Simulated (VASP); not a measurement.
# ScB2 (P6/mmm) in VASP: single point with PBEsol+U

Aim: the single point of ScB2 with PBEsol+U.

Everything below comes from runs of VASP 6.6.1. Logs are shortened: lines on timing, memory, paths and dates and some standing lists are left out, and cuts for length are marked.

## 1. The cell of the first run

The structure is hexagonal, space group P6/mmm (No. 191). The conventional cell has a = 3.131 Å, b = 3.131 Å, c = 3.498 Å, α = 90.00°, β = 90.00°, γ = 120.00°. Within 3.3 Å of Sc (site symmetry 6/mmm) lie 12 B at 2.52 Å and 6 Sc at 3.13 Å. Within 2.4 Å of B (site symmetry -6m2) lie 3 B at 1.81 Å.

## 2. Single point, PBEsol+U

INCAR

```
SYSTEM = ScB2
PREC = Accurate
ENCUT = 910
EDIFF = 1E-6
ISMEAR = -1
SIGMA = 0.08
LREAL = .FALSE.
LASPH = .TRUE.
NELM = 200
ALGO = Normal
ISIF = 2
LWAVE = .FALSE.
LCHARG = .FALSE.
LMAXMIX = 4
LDAU = .TRUE.
LDAUTYPE = 2
LDAUL = 2 -1
LDAUU = 1 0
LDAUJ = 0 0
LDAUPRINT = 1
GGA = PS
NBANDS = 16
GGA_COMPAT = .FALSE.
```

KPOINTS

```
Automatic mesh
0
G
  12 12 10
  0 0 0
```

POSCAR

```
ScB2
1.0
    3.1307442517      0.0000000000      0.0000000000
   -1.5653721259      2.7113040548      0.0000000000
    0.0000000000      0.0000000000      3.4975140659
Sc B
1 2
Direct
    0.0000000000      0.0000000000      0.0000000000
    0.3333333333      0.6666666667      0.5000000000
    0.6666666667      0.3333333333      0.5000000000
```

Potentials or basis: VASP PAW PBE potentials, release 64 (Sc_sv, B_h).

Command:

```
cat potpaw_PBE.64/Sc_sv/POTCAR potpaw_PBE.64/B_h/POTCAR > POTCAR
mpirun -np 1 vasp_std > vasp.out
```

OUTCAR:

```text
SYSTEM = ScB2
   PREC = Accurate
   ENCUT = 910
   EDIFF = 1E-6
   ISMEAR = -1
   LREAL = .FALSE.
   LASPH = .TRUE.
   NELM = 200
   ISIF = 2
   GGA = PS

 ion  position               nearest neighbor table
   1  0.000  0.000  0.000-
   2  0.333  0.667  0.500-
   3  0.667  0.333  0.500-

  LATTYP: Found a hexagonal cell.
 ALAT       =     3.1307442517
 C/A-ratio  =     1.1171509982

  Lattice vectors:

 A1 = (   3.1307442517,   0.0000000000,   0.0000000000)
 A2 = (  -1.5653721259,   2.7113040548,   0.0000000000)
 A3 = (   0.0000000000,   0.0000000000,   3.4975140659)

Analysis of symmetry for initial positions (statically):
=====================================================================
 Subroutine PRICEL returns:
 Original cell was already a primitive cell.

 Routine SETGRP: Setting up the symmetry group for a
 hexagonal supercell.

 Subroutine GETGRP returns: Found 24 space group operations
 (whereof 24 operations were pure point group operations)
 out of a pool of 24 trial point group operations.

The static configuration has the point symmetry D_6h.

Analysis of symmetry for dynamics (positions and initial velocities):
=====================================================================
 Subroutine PRICEL returns:
 Original cell was already a primitive cell.

 Routine SETGRP: Setting up the symmetry group for a
 hexagonal supercell.

 Subroutine GETGRP returns: Found 24 space group operations
 (whereof 24 operations were pure point group operations)
 out of a pool of 24 trial point group operations.

The dynamic configuration has the point symmetry D_6h.

 Subroutine INISYM returns: Found 24 space group operations
 (whereof 24 operations are pure point group operations),
 and found     1 'primitive' translations

----------------------------------------------------------------------------------------

                                     Primitive cell

  volume of cell :      29.6883

  direct lattice vectors                    reciprocal lattice vectors
     3.130744252  0.000000000  0.000000000     0.319412868  0.184413105  0.000000000
    -1.565372126  2.711304055  0.000000000     0.000000000  0.368826210  0.000000000
     0.000000000  0.000000000  3.497514066     0.000000000  0.000000000  0.285917363

  length of vectors
     3.130744252  3.130744252  3.497514066     0.368826210  0.368826210  0.285917363

  position of ions in fractional coordinates (direct lattice)
     0.000000000  0.000000000  0.000000000
     0.333333333  0.666666667  0.500000000
     0.666666667  0.333333333  0.500000000

  ion indices of the primitive-cell ions
   primitive index   ion index
                 1           1
                 2           2
                 3           3

----------------------------------------------------------------------------------------

 KPOINTS: Automatic mesh

Automatic generation of k-mesh.
 Grid dimensions read from file:
 generate k-points for:   12   12   10

 Generating k-lattice:

  Cartesian coordinates                     Fractional coordinates (reciprocal lattice)
     0.026617739  0.015367759  0.000000000     0.083333333 -0.000000000  0.000000000
     0.000000000  0.030735518  0.000000000     0.000000000  0.083333333  0.000000000
     0.000000000  0.000000000  0.028591736     0.000000000  0.000000000  0.100000000

  Length of vectors
     0.030735518  0.030735518  0.028591736

  Shift w.r.t. Gamma in fractional coordinates (k-lattice)
     0.000000000  0.000000000  0.000000000

 Subroutine IBZKPT returns following result:
 ===========================================

 Found    114 irreducible k-points:

 Following reciprocal coordinates:
            Coordinates               Weight
  0.000000  0.000000  0.000000      1.000000
  0.083333  0.000000  0.000000      6.000000
  0.166667 -0.000000  0.000000      6.000000
  0.250000 -0.000000  0.000000      6.000000
  0.333333 -0.000000  0.000000      6.000000
  0.416667  0.000000  0.000000      6.000000
[... 16 lines left out ...]
  0.250000 -0.000000  0.100000     12.000000
  0.333333 -0.000000  0.100000     12.000000
 [... further k-points ...]
   k-points           NKPTS =    114   k-points in BZ     NKDIM =    114   number of bands    NBANDS=     16
   number of dos      NEDOS =    301   number of ions     NIONS =      3
   total plane-waves  NPLWV =  36864
   dimension x,y,z NGX =    32 NGY =   32 NGZ =   36
   dimension x,y,z NGXF=    64 NGYF=   64 NGZF=   72
   ions per type =               1   2
   NGX,Y,Z   is equivalent  to a cutoff of  16.99, 16.99, 17.11 a.u.
   NGXF,Y,Z  is equivalent  to a cutoff of  33.98, 33.98, 34.22 a.u.
 SYSTEM =  ScB2
   PREC   = accura    normal or accurate (medium, high low for compatibility)
   ISTART =      0    job   : 0-new  1-cont  2-samecut
   ICHARG =      2    charge: 1-file 2-atom 10-const
   ISPIN  =      1    spin polarized calculation?
   LNONCOLLINEAR =      F non collinear calculations
   LSORBIT =      F    spin-orbit coupling
   LASPH  =      T    aspherical Exc in radial PAW
   ENCUT  =  910.0 eV  66.88 Ry    8.18 a.u.   7.70  7.70  8.60*2*pi/ulx,y,z
   NELM   =    200;   NELMIN=  2; NELMDL= -5     # of ELM steps
   EDIFF  = 0.1E-05   stopping-criterion for ELM
   LREAL  =      F    real-space projection
   EDIFFG = 0.1E-04   stopping-criterion for IOM
   NSW    =      0    number of steps for IOM
   IBRION =     -1    ionic relax: 0-MD 1-quasi-New 2-CG
   NFREE  =      0    steps in history (QN), initial steepest desc. (CG)
   ISIF   =      2    stress and relaxation
   ISYM   =      2    0-nonsym 1-usesym 2-fastsym
   POTIM  = 0.5000    time-step for ionic-motion
   TEBEG  =    0.0;   TEEND  =   0.0 temperature during run
   PSTRESS=    0.0 pullay stress
   NELECT =      17.0000    total number of electrons
   NUPDOWN=      -1.0000    fix difference up-down
   EMIN   =  10.00;   EMAX   =-10.00  energy-range for DOS
   EFERMI =   0.00;   METHOD = LEGACY
   ISMEAR =    -1;   SIGMA  =   0.08  broadening in eV -4-tet -1-fermi 0-gaus
   EFERMI_NEDOS =   21; number of points for ismear=-14 and -15
   IALGO  =     38    algorithm
   IMIX   =      4    mixing-type and parameters
     AMIX     =   0.40;   BMIX     =  1.00
     AMIX_MAG =   1.60;   BMIX_MAG =  1.00
  volume/ion in A,a.u.               =       9.90        66.78
  Fermi-wavevector in a.u.,A,eV,Ry     =   1.359448  2.568985 25.144924  1.848100
  Thomas-Fermi vector in A             =   2.486195
   LORBIT       =      0    0 simple, 1 ext, 2 COOP (PROOUT), +10 PAW based schemes
 LDA+U is selected, type is set to LDAUTYPE =  2
   angular momentum for each species LDAUL =     2   -1
   U (eV)           for each species LDAUU =   1.0  0.0
   J (eV)           for each species LDAUJ =   0.0  0.0
   GGA     = PS    functional components
   LHFCALC =     F    Hartree Fock is set to
   AEXX    =    0.0000 exact exchange contribution
   IVDW    =     0    specifies the selected vdW correction
   LEPSILON=     F    determine dielectric tensor
   LRPA    =     F    only Hartree local field effects (RPA)
 non-spin polarized calculation
  energy-cutoff  :      910.00
  volume of cell :       29.69
 maximum number of plane-waves:      1890
 NGX is ok and might be reduce to    32
   NGX = 15   NGY = 15   NGZ = 17

atom =   1  type =  1  l = 2

 onsite density matrix

spin component  1

  0.1242 -0.0000  0.0000  0.0000  0.0000
 -0.0000  0.1440 -0.0000 -0.0000 -0.0000
  0.0000 -0.0000  0.0692 -0.0000  0.0000
  0.0000 -0.0000 -0.0000  0.1440  0.0000
  0.0000 -0.0000  0.0000  0.0000  0.1242

spin component  2

  0.1242 -0.0000  0.0000  0.0000  0.0000
 -0.0000  0.1440 -0.0000 -0.0000 -0.0000
  0.0000 -0.0000  0.0692 -0.0000  0.0000
  0.0000 -0.0000 -0.0000  0.1440  0.0000
  0.0000 -0.0000  0.0000  0.0000  0.1242

 occupancies and eigenvectors

  o =  0.0692  v =  0.0000 -0.0000 -1.0000 -0.0000  0.0000  0.0000  0.0000  0.0000  0.0000  0.0000      0.0000  0.0000  0.0000  0.0000  0.0000  0.0000  0.0000  0.0000  0.0000  0.0000
  o =  0.0692  v =  0.0000  0.0000  0.0000  0.0000  0.0000  0.0000 -0.0000 -1.0000 -0.0000  0.0000      0.0000  0.0000  0.0000  0.0000  0.0000  0.0000  0.0000  0.0000  0.0000  0.0000
  o =  0.1242  v =  0.9999  0.0000  0.0000 -0.0000 -0.0145  0.0000  0.0000  0.0000  0.0000  0.0000      0.0000  0.0000  0.0000  0.0000  0.0000  0.0000  0.0000  0.0000  0.0000  0.0000
  o =  0.1242  v =  0.0000  0.0000  0.0000  0.0000  0.0000  0.9999  0.0000  0.0000 -0.0000 -0.0145      0.0000  0.0000  0.0000  0.0000  0.0000  0.0000  0.0000  0.0000  0.0000  0.0000
  o =  0.1242  v =  0.0000  0.0000  0.0000  0.0000  0.0000  0.0145 -0.0000  0.0000  0.0000  0.9999      0.0000  0.0000  0.0000  0.0000  0.0000  0.0000  0.0000  0.0000  0.0000  0.0000
  o =  0.1242  v =  0.0145 -0.0000  0.0000  0.0000  0.9999  0.0000  0.0000  0.0000  0.0000  0.0000      0.0000  0.0000  0.0000  0.0000  0.0000  0.0000  0.0000  0.0000  0.0000  0.0000
  o =  0.1440  v =  0.0000  0.2878 -0.0000  0.9577 -0.0000  0.0000  0.0000  0.0000  0.0000  0.0000      0.0000  0.0000  0.0000  0.0000  0.0000  0.0000  0.0000  0.0000  0.0000  0.0000
  o =  0.1440  v =  0.0000  0.0000  0.0000  0.0000  0.0000  0.0000  0.2878 -0.0000  0.9577 -0.0000      0.0000  0.0000  0.0000  0.0000  0.0000  0.0000  0.0000  0.0000  0.0000  0.0000
  o =  0.1440  v =  0.0000  0.0000  0.0000  0.0000  0.0000 -0.0000  0.9577 -0.0000 -0.2878  0.0000      0.0000  0.0000  0.0000  0.0000  0.0000  0.0000  0.0000  0.0000  0.0000  0.0000
  o =  0.1440  v = -0.0000  0.9577 -0.0000 -0.2878  0.0000  0.0000  0.0000  0.0000  0.0000  0.0000      0.0000  0.0000  0.0000  0.0000  0.0000  0.0000  0.0000  0.0000  0.0000  0.0000

 number of electron      17.0000000 magnetization

 Free energy of the ion-electron system (eV)
  ---------------------------------------------------
  ext. energy  EPLUGINS =         0.00000000
  ---------------------------------------------------
  free energy    TOTEN  =       -22.81973301 eV

  energy without entropy =      -22.80244888  energy(sigma->0) =      -22.81109094

 E-fermi :   7.0710     XC(G=0): -12.1691

 val. band max:        7.0688225403   @ k =   0.3333   0.2500   0.1000
 cond. band min:       7.1627644158   @ k =   0.1667   0.1667   0.4000
 fundamental gap:      0.0939418754
 Fermi energy:         7.0709700270

 k-point     1 :       0.0000    0.0000    0.0000
  band No.  band energies     occupation
      1     -41.1896      2.00000
      2     -20.0132      2.00000
      3     -19.6838      2.00000
      4     -19.6838      2.00000
      5      -4.6957      2.00000
      6       5.4153      2.00000
[... 8 lines left out ...]
     15      13.5848      0.00000
     16      14.0814      0.00000

 k-point     2 :       0.0833    0.0000    0.0000
  band No.  band energies     occupation
      1     -41.1846      2.00000
      2     -20.0066      2.00000
      3     -19.7216      2.00000
      4     -19.6920      2.00000
      5      -4.5661      2.00000
      6       5.3736      2.00000
[... 8 lines left out ...]
     15      14.3223      0.00000
     16      14.5565      0.00000

 k-point     3 :       0.1667   -0.0000    0.0000
  band No.  band energies     occupation
      1     -41.1709      2.00000
      2     -19.9886      2.00000
      3     -19.8235      2.00000
      4     -19.7144      2.00000
      5      -4.1861      2.00000
      6       4.6340      2.00000
[... 8 lines left out ...]
     15      15.2841      0.00000
     16      15.7933      0.00000

 k-point     4 :       0.2500   -0.0000    0.0000
  band No.  band energies     occupation
      1     -41.1520      2.00000
      2     -19.9639      2.00000
      3     -19.9599      2.00000
      4     -19.7449      2.00000
      5      -3.5779      2.00000
      6       3.3076      2.00000
[... 8 lines left out ...]
     15      14.8546      0.00000
     16      16.8642      0.00000
[... 324 lines left out ...]
 k-point    22 :       0.1667   -0.0000    0.1000
  band No.  band energies     occupation
      1     -41.1697      2.00000
      2     -20.0073      2.00000
      3     -19.8215      2.00000
      4     -19.7130      2.00000
      5      -4.0827      2.00000
      6       4.6064      2.00000
[... 8 lines left out ...]
     15      15.2380      0.00000
     16      15.9083      0.00000

 k-point    23 :       0.2500   -0.0000    0.1000
  band No.  band energies     occupation
      1     -41.1509      2.00000
      2     -19.9827      2.00000
      3     -19.9564      2.00000
      4     -19.7433      2.00000
      5      -3.4902      2.00000
      6       3.3135      2.00000
[... 8 lines left out ...]
     15      15.0612      0.00000
     16      17.1291      0.00000

 k-point    24 :       0.3333   -0.0000    0.1000
  band No.  band energies     occupation
      1     -41.1321      2.00000
      2     -20.0905      2.00000
      3     -19.9555      2.00000
      4     -19.7734      2.00000
      5      -2.7024      2.00000
      6       1.9318      2.00000
[... 8 lines left out ...]
     15      14.8340      0.00000
     16      17.1339      0.00000

 [... further k-points ...]

------------------------ aborting loop because EDIFF is reached ----------------------------------------

  FORCE on cell =-STRESS in cart. coord.  units (eV):
  Direction    XX          YY          ZZ          XY          YZ          ZX
  --------------------------------------------------------------------------------------
  -------------------------------------------------------------------------------------
  Total        0.2889555      0.2889555      0.3491583     -0.0000000     -0.0000000     -0.0000000
  in kB       15.5939562     15.5939562     18.8428943     -0.0000000     -0.0000000     -0.0000000
  external PRESSURE =      16.6769355 kB  Pullay stress =       0.0000000 kB

 VOLUME and BASIS-vectors are now :
 -----------------------------------------------------------------------------
  energy-cutoff  :      910.00
  volume of cell :       29.69
      direct lattice vectors                 reciprocal lattice vectors
     3.130744252  0.000000000  0.000000000     0.319412868  0.184413105  0.000000000
    -1.565372126  2.711304055  0.000000000     0.000000000  0.368826210  0.000000000
     0.000000000  0.000000000  3.497514066     0.000000000  0.000000000  0.285917363

 POSITION                                       TOTAL-FORCE (eV/Angst)
 -----------------------------------------------------------------------------------
      0.00000      0.00000      0.00000         0.000000      0.000000      0.000000
     -0.00000      1.80754      1.74876         0.000000      0.000000      0.000000
      1.56537      0.90377      1.74876        -0.000000     -0.000000      0.000000
 -----------------------------------------------------------------------------------
    total drift:                                0.000000     -0.000000      0.000000

  FREE ENERGIE OF THE ION-ELECTRON SYSTEM (eV)
  ---------------------------------------------------
  free  energy   TOTEN  =       -22.8197330113 eV

  energy  without entropy=      -22.8024488752  energy(sigma->0) =      -22.81109094
```

Run time: 44 s. Hardware: 1 thread of Intel Xeon 6975P-C (Granite Rapids), shared host; peak memory 0.28 GiB.

Results:

- Free energy: -22.8197 eV
- Pressure: 1.7 GPa
- Band gap on the k mesh: zero (an odd number of electrons rules out a gap without spin polarisation)

Eigenvalues of the final occupation matrices:
| site | spin | trace | eigenvalues |
| --- | --- | --- | --- |
| site 1 d | 1 | 0.61 | 0.07 0.12 0.12 0.14 0.14 |
| site 1 d | 2 | 0.61 | 0.07 0.12 0.12 0.14 0.14 |

Caveat: the PAW data sets were made with another functional, which shifts forces and pressure a little; U without spin polarisation on a metal has little footing; the U is typed as a test and isn't derived for this compound.
